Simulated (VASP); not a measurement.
# AlInSb2 (P-4m2) in VASP: single point with r2SCAN

Aim: the single point of AlInSb2 with r2SCAN.

Program: VASP 6.6.1. These are calculated values, not measurements. Logs are shortened: lines on timing, memory, paths and dates and some standing lists are left out, and cuts for length are marked.

## Step 1: The cell of the first run

It takes space group P-4m2 (No. 115, tetragonal). Conventional cell: a = 4.653 Å, b = 4.653 Å, c = 6.129 Å, α = 90.00°, β = 90.00°, γ = 90.00°. Within 3.6 Å of Al (site symmetry -4m2) lie 4 Sb at 2.73 Å. Within 3.8 Å of In (site symmetry -4m2) lie 4 Sb at 2.85 Å. Sb (site symmetry 2mm) has 2 Al at 2.73 Å and 2 In at 2.85 Å within 3.6 Å.

## Step 2: Single point, r2SCAN (epitaxial xy strain +3.4%)

POSCAR

```
AlInSb2
1.0
    4.6526208416      0.0000000000      0.0000000000
    0.0000000000      4.6526208416      0.0000000000
    0.0000000000      0.0000000000      6.1287705128
Al In Sb
1 1 2
Direct
    0.0000000000      0.0000000000      0.0000000000
    0.5000000000      0.5000000000      0.5000000000
    0.0000000000      0.5000000000      0.2322872411
    0.5000000000      0.0000000000      0.7677127589
```

INCAR.step1

```
PREC = Accurate
ENCUT = 520
ISMEAR = 0
SIGMA = 0.01
LREAL = F
LASPH = T
NELM = 100
NBANDS = 21
GGA = PE
ALGO = Normal
EDIFF = 1E-4
LWAVE = T
LCHARG = F
```

INCAR.step2

```
PREC = Accurate
ENCUT = 520
EDIFF = 1E-6
ISMEAR = 0
SIGMA = 0.01
LREAL = F
LASPH = T
NELM = 100
ALGO = Normal
ISIF = 2
LWAVE = F
LCHARG = T
METAGGA = R2SCAN
LMIXTAU = T
LELF = T
LVHAR = T
NBANDS = 21
ISTART = 1
```

KPOINTS

```
Automatic mesh
0
Gamma
  6 6 4
```

Potentials or basis: VASP PAW PBE potentials, release 64 (Al, In_d, Sb).

Command:

```bash
$ cat potpaw_PBE.64/Al/POTCAR potpaw_PBE.64/In_d/POTCAR potpaw_PBE.64/Sb/POTCAR > POTCAR
$ cp INCAR.step1 INCAR
$ mpirun -np 1 vasp_std > vasp.out
$ cp INCAR.step2 INCAR
$ mpirun -np 1 vasp_std > vasp.out
```

OUTCAR:

```text
PREC = Accurate
   ENCUT = 520
   EDIFF = 1E-6
   ISMEAR = 0
   LREAL = F
   LASPH = T
   NELM = 100
   ISIF = 2
   METAGGA = R2SCAN
   ISTART = 1

 ion  position               nearest neighbor table
   1  0.000  0.000  0.000-   3 2.73   4 2.73   3 2.73   4 2.73
   2  0.500  0.500  0.500-   3 2.85   4 2.85   4 2.85   3 2.85
   3  0.000  0.500  0.232-   1 2.73   1 2.73   2 2.85   2 2.85
   4  0.500  0.000  0.768-   1 2.73   1 2.73   2 2.85   2 2.85

  LATTYP: Found a simple tetragonal cell.
 ALAT       =     4.6526208416
 C/A-ratio  =     1.3172727204

  Lattice vectors:

 A1 = (   4.6526208416,   0.0000000000,   0.0000000000)
 A2 = (   0.0000000000,   4.6526208416,   0.0000000000)
 A3 = (   0.0000000000,   0.0000000000,   6.1287705128)

Analysis of symmetry for initial positions (statically):
=====================================================================
 Subroutine PRICEL returns:
 Original cell was already a primitive cell.

 Routine SETGRP: Setting up the symmetry group for a
 simple tetragonal supercell.

 Subroutine GETGRP returns: Found  8 space group operations
 (whereof  8 operations were pure point group operations)
 out of a pool of 16 trial point group operations.

The static configuration has the point symmetry D_2d.

Analysis of symmetry for dynamics (positions and initial velocities):
=====================================================================
 Subroutine PRICEL returns:
 Original cell was already a primitive cell.

 Routine SETGRP: Setting up the symmetry group for a
 simple tetragonal supercell.

 Subroutine GETGRP returns: Found  8 space group operations
 (whereof  8 operations were pure point group operations)
 out of a pool of 16 trial point group operations.

The dynamic configuration has the point symmetry D_2d.

 Subroutine INISYM returns: Found  8 space group operations
 (whereof  8 operations are pure point group operations),
 and found     1 'primitive' translations

----------------------------------------------------------------------------------------

                                     Primitive cell

  volume of cell :     132.6688

  direct lattice vectors                    reciprocal lattice vectors
     4.652620842  0.000000000  0.000000000     0.214932623  0.000000000  0.000000000
     0.000000000  4.652620842  0.000000000     0.000000000  0.214932623  0.000000000
     0.000000000  0.000000000  6.128770513     0.000000000  0.000000000  0.163164863

  length of vectors
     4.652620842  4.652620842  6.128770513     0.214932623  0.214932623  0.163164863

  position of ions in fractional coordinates (direct lattice)
     0.000000000  0.000000000  0.000000000
     0.500000000  0.500000000  0.500000000
     0.000000000  0.500000000  0.232287241
     0.500000000  0.000000000  0.767712759

  ion indices of the primitive-cell ions
   primitive index   ion index
                 1           1
                 2           2
                 3           3
                 4           4

----------------------------------------------------------------------------------------

 KPOINTS: Automatic mesh

Automatic generation of k-mesh.
 Grid dimensions read from file:
 generate k-points for:    6    6    4

 Generating k-lattice:

  Cartesian coordinates                     Fractional coordinates (reciprocal lattice)
     0.035822104  0.000000000  0.000000000     0.166666667  0.000000000  0.000000000
     0.000000000  0.035822104  0.000000000     0.000000000  0.166666667  0.000000000
     0.000000000  0.000000000  0.040791216     0.000000000  0.000000000  0.250000000

  Length of vectors
     0.035822104  0.035822104  0.040791216

  Shift w.r.t. Gamma in fractional coordinates (k-lattice)
     0.000000000  0.000000000  0.000000000

 Subroutine IBZKPT returns following result:
 ===========================================

 Found     30 irreducible k-points:

 Following reciprocal coordinates:
            Coordinates               Weight
  0.000000  0.000000  0.000000      1.000000
  0.166667  0.000000  0.000000      4.000000
  0.333333  0.000000  0.000000      4.000000
  0.500000  0.000000  0.000000      2.000000
  0.166667  0.166667  0.000000      4.000000
  0.333333  0.166667  0.000000      8.000000
[... 16 lines left out ...]
  0.333333  0.000000  0.500000      4.000000
  0.500000  0.000000  0.500000      2.000000
 [... further k-points ...]
   k-points           NKPTS =     30   k-points in BZ     NKDIM =     30   number of bands    NBANDS=     21
   number of dos      NEDOS =    301   number of ions     NIONS =      4
   total plane-waves  NPLWV =  62208
   dimension x,y,z NGX =    36 NGY =   36 NGZ =   48
   dimension x,y,z NGXF=    72 NGYF=   72 NGZF=   96
   ions per type =               1   1   2
   NGX,Y,Z   is equivalent  to a cutoff of  12.86, 12.86, 13.02 a.u.
   NGXF,Y,Z  is equivalent  to a cutoff of  25.73, 25.73, 26.04 a.u.
 SYSTEM =  unknown system
   PREC   = accura    normal or accurate (medium, high low for compatibility)
   ISTART =      1    job   : 0-new  1-cont  2-samecut
   ICHARG =      0    charge: 1-file 2-atom 10-const
   ISPIN  =      1    spin polarized calculation?
   LNONCOLLINEAR =      F non collinear calculations
   LSORBIT =      F    spin-orbit coupling
   LASPH  =      T    aspherical Exc in radial PAW
   ENCUT  =  520.0 eV  38.22 Ry    6.18 a.u.   8.65  8.65 11.40*2*pi/ulx,y,z
   NELM   =    100;   NELMIN=  2; NELMDL=  0     # of ELM steps
   EDIFF  = 0.1E-05   stopping-criterion for ELM
   LREAL  =      F    real-space projection
   EDIFFG = 0.1E-04   stopping-criterion for IOM
   NSW    =      0    number of steps for IOM
   IBRION =     -1    ionic relax: 0-MD 1-quasi-New 2-CG
   NFREE  =      0    steps in history (QN), initial steepest desc. (CG)
   ISIF   =      2    stress and relaxation
   ISYM   =      2    0-nonsym 1-usesym 2-fastsym
   POTIM  = 0.5000    time-step for ionic-motion
   TEBEG  =    0.0;   TEEND  =   0.0 temperature during run
   PSTRESS=    0.0 pullay stress
   NELECT =      26.0000    total number of electrons
   NUPDOWN=      -1.0000    fix difference up-down
   EMIN   =  10.00;   EMAX   =-10.00  energy-range for DOS
   EFERMI =   0.00;   METHOD = LEGACY
   ISMEAR =     0;   SIGMA  =   0.01  broadening in eV -4-tet -1-fermi 0-gaus
   EFERMI_NEDOS =   21; number of points for ismear=-14 and -15
   IALGO  =     38    algorithm
   IMIX   =      4    mixing-type and parameters
     AMIX     =   0.40;   BMIX     =  1.00
     AMIX_MAG =   1.60;   BMIX_MAG =  1.00
  volume/ion in A,a.u.               =      33.17       223.82
  Fermi-wavevector in a.u.,A,eV,Ry     =   0.950918  1.796974 12.303000  0.904245
  Thomas-Fermi vector in A             =   2.079340
   LORBIT       =      0    0 simple, 1 ext, 2 COOP (PROOUT), +10 PAW based schemes
   METAGGA = R2SCAN    functional components
   LHFCALC =     F    Hartree Fock is set to
   AEXX    =    0.0000 exact exchange contribution
   IVDW    =     0    specifies the selected vdW correction
   LEPSILON=     F    determine dielectric tensor
   LRPA    =     F    only Hartree local field effects (RPA)
 non-spin polarized calculation
 Gauss-broadening in eV      SIGMA  =   0.01
  energy-cutoff  :      520.00
  volume of cell :      132.67
 maximum number of plane-waves:      3631
 NGX is ok and might be reduce to    36
   NGX = 17   NGY = 17   NGZ = 23

 number of electron      25.9999986 magnetization

 Free energy of the ion-electron system (eV)
  ---------------------------------------------------
  ext. energy  EPLUGINS =         0.00000000
  ---------------------------------------------------
  free energy    TOTEN  =       -81.60651255 eV

  energy without entropy =      -81.60651255  energy(sigma->0) =      -81.60651255

 E-fermi :   4.4023     XC(G=0):  -8.9541

 val. band max:        4.3032707273   @ k =   0.0000   0.0000   0.0000
 cond. band min:       4.9972679827   @ k =   0.0000   0.0000   0.0000
 fundamental gap:      0.6939972553
 Fermi energy:         4.4022969304

 k-point     1 :       0.0000    0.0000    0.0000
  band No.  band energies     occupation
      1     -10.6109      2.00000
      2     -10.5582      2.00000
      3     -10.5582      2.00000
      4     -10.4996      2.00000
      5     -10.4806      2.00000
      6      -6.5357      2.00000
[... 13 lines left out ...]
     20      10.8146      0.00000
     21      11.8179      0.00000

 k-point     2 :       0.1667    0.0000    0.0000
  band No.  band energies     occupation
      1     -10.6064      2.00000
      2     -10.5638      2.00000
      3     -10.5578      2.00000
      4     -10.4979      2.00000
      5     -10.4823      2.00000
      6      -6.3752      2.00000
[... 13 lines left out ...]
     20      11.0095      0.00000
     21      11.6004      0.00000

 k-point     3 :       0.3333    0.0000    0.0000
  band No.  band energies     occupation
      1     -10.5997      2.00000
      2     -10.5731      2.00000
      3     -10.5570      2.00000
      4     -10.4940      2.00000
      5     -10.4857      2.00000
      6      -5.9239      2.00000
[... 13 lines left out ...]
     20      10.1985      0.00000
     21      10.6229      0.00000
[... 457 lines left out ...]
 k-point    23 :       0.3333    0.0000    0.5000
  band No.  band energies     occupation
      1     -10.6018      2.00000
      2     -10.5735      2.00000
      3     -10.5574      2.00000
      4     -10.4929      2.00000
      5     -10.4857      2.00000
      6      -5.4053      2.00000
[... 13 lines left out ...]
     20      10.1117      0.00000
     21      10.8463      0.00000

 k-point    24 :       0.5000    0.0000    0.5000
  band No.  band energies     occupation
      1     -10.6010      2.00000
      2     -10.5759      2.00000
      3     -10.5570      2.00000
      4     -10.4907      2.00000
      5     -10.4874      2.00000
      6      -5.2286      2.00000
[... 13 lines left out ...]
     20      10.8676      0.00000
     21      11.2383      0.00000

 [... further k-points ...]

------------------------ aborting loop because EDIFF is reached ----------------------------------------

  FORCE on cell =-STRESS in cart. coord.  units (eV):
  Direction    XX          YY          ZZ          XY          YZ          ZX
  --------------------------------------------------------------------------------------
  -------------------------------------------------------------------------------------
  Total       -1.8403653     -1.8403653      0.0541279      0.0000000      0.0000000      0.0000000
  in kB      -22.2252136    -22.2252136      0.6536768      0.0000000      0.0000000      0.0000000
  external PRESSURE =     -14.5989168 kB  Pullay stress =       0.0000000 kB

 VOLUME and BASIS-vectors are now :
 -----------------------------------------------------------------------------
  energy-cutoff  :      520.00
  volume of cell :      132.67
      direct lattice vectors                 reciprocal lattice vectors
     4.652620842  0.000000000  0.000000000     0.214932623  0.000000000  0.000000000
     0.000000000  4.652620842  0.000000000     0.000000000  0.214932623  0.000000000
     0.000000000  0.000000000  6.128770513     0.000000000  0.000000000  0.163164863

 POSITION                                       TOTAL-FORCE (eV/Angst)
 -----------------------------------------------------------------------------------
      0.00000      0.00000      0.00000        -0.000000      0.000000      0.000000
      2.32631      2.32631      3.06439         0.000000     -0.000000      0.000000
      0.00000      2.32631      1.42364        -0.000000     -0.000000      0.009199
      2.32631      0.00000      4.70514        -0.000000     -0.000000     -0.009199
 -----------------------------------------------------------------------------------
    total drift:                                0.000000      0.000000      0.000000

  FREE ENERGIE OF THE ION-ELECTRON SYSTEM (eV)
  ---------------------------------------------------
  free  energy   TOTEN  =       -81.6065125453 eV

  energy  without entropy=      -81.6065125453  energy(sigma->0) =      -81.60651255
```

Wall time 2.4 min (1 thread of Intel Xeon 6975P-C (Granite Rapids), shared host); peak memory 0.3 GiB.

Results:

* Free energy: -81.6065 eV
* Pressure: -1.5 GPa
* Largest force: 0.009 eV/Å
* Band gap on the k mesh: 0.69 eV

Forces on the atoms (eV/Å):
```
Al   0.000  0.000  0.000
In   0.000  0.000  0.000
Sb   0.000  0.000  0.009
Sb   0.000  0.000 -0.009
```

Stress tensor (GPa, compression positive):
```
-2.22  0.00  0.00
 0.00 -2.22  0.00
 0.00  0.00  0.07
```

Caveat: the cell differs from its parent crystal (epitaxial xy strain +3.4%); semilocal functionals underestimate gaps, and a narrow one can read as zero; the PAW data sets were made with another functional, which shifts forces and pressure a little; spin-orbit coupling is left out, which moves the levels of the heavy elements.
